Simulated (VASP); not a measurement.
# BaTiO3 (Amm2) in VASP: further runs, part 2 of 2

VASP 6.6.1.

## 3. Single point, PBEsol

This run uses another cell than the first one, of 13.08 Å³/atom, 1.003 times its volume.

INCAR

```
PREC     = Accurate       # precision mode
ENCUT    = 520            # plane-wave cutoff, eV
EDIFF    = 1E-6           # SCF threshold, eV
ISMEAR   = -1             # smearing method
SIGMA    = 0.02           # smearing width, eV
LREAL    = F              # projectors in reciprocal space
LASPH    = T              # aspherical terms in the spheres
NELM     = 60             # most SCF steps
ALGO     = Normal         # electronic algorithm
ISIF     = 2              # what is computed and relaxed
LWAVE    = F              # write WAVECAR
LCHARG   = T              # write CHGCAR
GGA      = PS             # functional
LELF     = T              # ELF
LVHAR    = T            
NBANDS   = 51             # bands
```

KPOINTS

```
regular mesh
0
Gamma
  7 5 5
```

POSCAR

```
BaTiO3
1.0
    4.0292386800      0.0000000000      0.0000000000
    0.0000000000      5.7699217200      0.0000000000
    0.0000000000      0.0000000000      5.6246387671
Ba Ti O
2 2 6
Direct
    0.0000000000      0.0000000000      0.0076668848
    0.0000000000      0.5000000000      0.5076668848
    0.5000000000      0.0000000000      0.5214281164
    0.5000000000      0.5000000000      0.0214281164
    0.0000000000      0.0000000000      0.4924589548
    0.5000000000      0.7561822520      0.7376630219
    0.5000000000      0.2438177480      0.7376630219
    0.0000000000      0.5000000000      0.9924589548
    0.5000000000      0.2561822520      0.2376630219
    0.5000000000      0.7438177480      0.2376630219
```

Potentials or basis: VASP PAW PBE potentials, release 64 (Ba_sv, Ti_sv, O).

Command:

```sh
> cat potpaw_PBE.64/Ba_sv/POTCAR potpaw_PBE.64/Ti_sv/POTCAR potpaw_PBE.64/O/POTCAR > POTCAR
> mpirun -np 1 vasp_std > vasp.out
```

OUTCAR:

```text
PREC = Accurate
   ENCUT = 520
   EDIFF = 1E-6
   ISMEAR = -1
   LREAL = F
   LASPH = T
   NELM = 60
   ISIF = 2
   GGA = PS

 ion  position               nearest neighbor table
   1  0.000  0.000  0.008-   5 2.73   9 2.81  10 2.81   9 2.81  10 2.81   8 2.89   8 2.89   6 2.89
                             7 2.89   6 2.89   7 2.89   5 2.90   3 3.40   3 3.40   4 3.52   4 3.52
   2  0.000  0.500  0.508-   8 2.73   7 2.81   6 2.81   6 2.81   7 2.81   5 2.89   5 2.89  10 2.89
                             9 2.89   9 2.89  10 2.89   8 2.90   4 3.40   4 3.40   3 3.52   3 3.52
   3  0.500  0.000  0.521-   6 1.86   7 1.86   5 2.02   5 2.02  10 2.18   9 2.18   1 3.40   1 3.40
                             2 3.52   2 3.52   2 3.52   2 3.52   1 3.52   1 3.52
   4  0.500  0.500  0.021-   9 1.86  10 1.86   8 2.02   8 2.02   6 2.18   7 2.18   2 3.40   2 3.40
                             1 3.52   1 3.52   1 3.52   1 3.52   2 3.52   2 3.52
   5  0.000  0.000  0.492-   3 2.02   3 2.02   1 2.73   2 2.89   2 2.89   1 2.90
   6  0.500  0.756  0.738-   3 1.86   4 2.18   2 2.81   2 2.81   1 2.89   1 2.89
   7  0.500  0.244  0.738-   3 1.86   4 2.18   2 2.81   2 2.81   1 2.89   1 2.89
   8  0.000  0.500  0.992-   4 2.02   4 2.02   2 2.73   1 2.89   1 2.89   2 2.90
   9  0.500  0.256  0.238-   4 1.86   3 2.18   1 2.81   1 2.81   2 2.89   2 2.89
[... 228 lines left out ...]
      3     -29.0707      2.00000
      4     -29.0561      2.00000
      5     -29.0259      2.00000
      6     -29.0078      2.00000
[... 1285 lines left out ...]
     50      10.7608      0.00000
     51      11.0787      0.00000

 [... further k-points ...]
[... 5 lines left out ...]
  --------------------------------------------------------------------------------------
  -------------------------------------------------------------------------------------
  Total       -3.8266278     -3.8220197      1.5428693      0.0000000      0.0000000      0.0000000
  in kB      -46.8855763    -46.8291158     18.9039330      0.0000000      0.0000000      0.0000000
  external PRESSURE =     -24.9369197 kB  Pullay stress =       0.0000000 kB

 VOLUME and BASIS-vectors are now :
 -----------------------------------------------------------------------------
  energy-cutoff  :      520.00
  volume of cell :      130.76
      direct lattice vectors                 reciprocal lattice vectors
     4.029238680  0.000000000  0.000000000     0.248185843  0.000000000  0.000000000
     0.000000000  5.769921720  0.000000000     0.000000000  0.173312577  0.000000000
     0.000000000  0.000000000  5.624638767     0.000000000  0.000000000  0.177789195

 POSITION                                       TOTAL-FORCE (eV/Angst)
 -----------------------------------------------------------------------------------
      0.00000      0.00000      0.04312         0.000000     -0.000000     -0.038450
      0.00000      2.88496      2.85544         0.000000     -0.000000     -0.038450
      2.01462      0.00000      2.93284        -0.000000     -0.000000     -0.060758
      2.01462      2.88496      0.12053        -0.000000     -0.000000     -0.060758
      0.00000      0.00000      2.76990         0.000000     -0.000000      0.024693
      2.01462      4.36311      4.14909         0.000000     -0.024840      0.037258
      2.01462      1.40681      4.14909         0.000000      0.024840      0.037258
      0.00000      2.88496      5.58222         0.000000     -0.000000      0.024693
      2.01462      1.47815      1.33677         0.000000     -0.024840      0.037258
      2.01462      4.29177      1.33677         0.000000      0.024840      0.037258
 -----------------------------------------------------------------------------------
    total drift:                                0.000000      0.000000     -0.000344

  FREE ENERGIE OF THE ION-ELECTRON SYSTEM (eV)
  ---------------------------------------------------
  free  energy   TOTEN  =       -83.9419414242 eV

  energy  without entropy=      -83.9419414242  energy(sigma->0) =      -83.94194142
```

OSZICAR:

```text
N       E                     dE             d eps       ncg     rms          rms(c)
DAV:   1     0.993870971808E+03    0.99387E+03   -0.39710E+04  3672   0.170E+03
DAV:   2     0.528722403254E+02   -0.94100E+03   -0.88117E+03  4032   0.485E+02
DAV:   3    -0.942164691105E+02   -0.14709E+03   -0.14377E+03  4921   0.183E+02
DAV:   4    -0.103577704077E+03   -0.93612E+01   -0.93410E+01  5576   0.439E+01
DAV:   5    -0.104025521693E+03   -0.44782E+00   -0.44758E+00  5152   0.797E+00    0.327E+01
DAV:   6    -0.839840029171E+02    0.20042E+02   -0.10865E+02  5515   0.729E+01    0.139E+01
DAV:   7    -0.843127243585E+02   -0.32872E+00   -0.22227E+01  5263   0.264E+01    0.961E+00
DAV:   8    -0.839197466942E+02    0.39298E+00   -0.20176E+00  5317   0.107E+01    0.370E+00
DAV:   9    -0.839508631734E+02   -0.31116E-01   -0.49536E-01  4661   0.319E+00    0.139E+00
DAV:  10    -0.839495709391E+02    0.12922E-02   -0.16481E-01  5003   0.222E+00    0.780E-01
DAV:  11    -0.839422014033E+02    0.73695E-02   -0.22650E-02  5457   0.116E+00    0.137E-01
DAV:  12    -0.839419903055E+02    0.21110E-03   -0.26162E-03  4615   0.340E-01    0.566E-02
DAV:  13    -0.839419779332E+02    0.12372E-04   -0.57737E-04  5411   0.180E-01    0.572E-02
DAV:  14    -0.839419562733E+02    0.21660E-04   -0.10616E-04  4754   0.603E-02    0.319E-02
DAV:  15    -0.839419405923E+02    0.15681E-04   -0.54709E-05  5109   0.477E-02    0.457E-03
DAV:  16    -0.839419414242E+02   -0.83191E-06   -0.46766E-06  3676   0.149E-02
   1 F= -.83941941E+02 E0= -.83941941E+02  d E =-.949739E-11
```

stdout:

```text
POSCAR found type information on POSCAR BaTiO
 POSCAR found :  3 types and      10 ions
 scaLAPACK will be used
 -----------------------------------------------------------------------------
|                                                                             |
|                                                                             |
|     You enforced a specific xc type in the INCAR file but a different       |
|     I HOPE YOU KNOW WHAT YOU ARE DOING!                                     |
|                                                                             |
 -----------------------------------------------------------------------------

 LDA part: xc-table for (Slater+PW92), standard interpolation
 POSCAR, INCAR and KPOINTS ok, starting setup
 FFT: planning ... GRIDC
 FFT: planning ... GRID_SOFT
 FFT: planning ... GRID
 WAVECAR not read
 entering main loop
```

It took 5.4 min on 1 thread of AMD EPYC 7R43 (Zen 3), shared host; peak memory 0.32 GiB.

What came out:

| Item | Value |
| --- | --- |
| Free energy | -83.9419 eV |
| Pressure | -2.5 GPa |
| Largest force | 0.061 eV/Å |
| Band gap on the k mesh | 2.18 eV |

Forces on the atoms (eV/Å):
```
Ba   0.000  0.000 -0.038
Ba   0.000  0.000 -0.038
Ti   0.000  0.000 -0.061
Ti   0.000  0.000 -0.061
O    0.000  0.000  0.025
O    0.000 -0.025  0.037
O    0.000  0.025  0.037
O    0.000  0.000  0.025
O    0.000 -0.025  0.037
O    0.000  0.025  0.037
```

Stress tensor (GPa, compression positive):
```
-4.69  0.00  0.00
 0.00 -4.68  0.00
 0.00  0.00  1.89
```

Levels at points of the mesh, in eV from the valence-band top:
```csv
k point,band 37,band 38,band 39,band 40,band 41,band 42,band 43,band 44
"(0.00, 0.00, 0.00)",-0.47,-0.40,-0.39,-0.16,2.18,2.22,2.45,3.72
```

Caveat: the PAW data sets were made with another functional, which shifts forces and pressure a little; spin-orbit coupling is left out, which moves the levels of the heavy elements. A k mesh can miss the band edges.
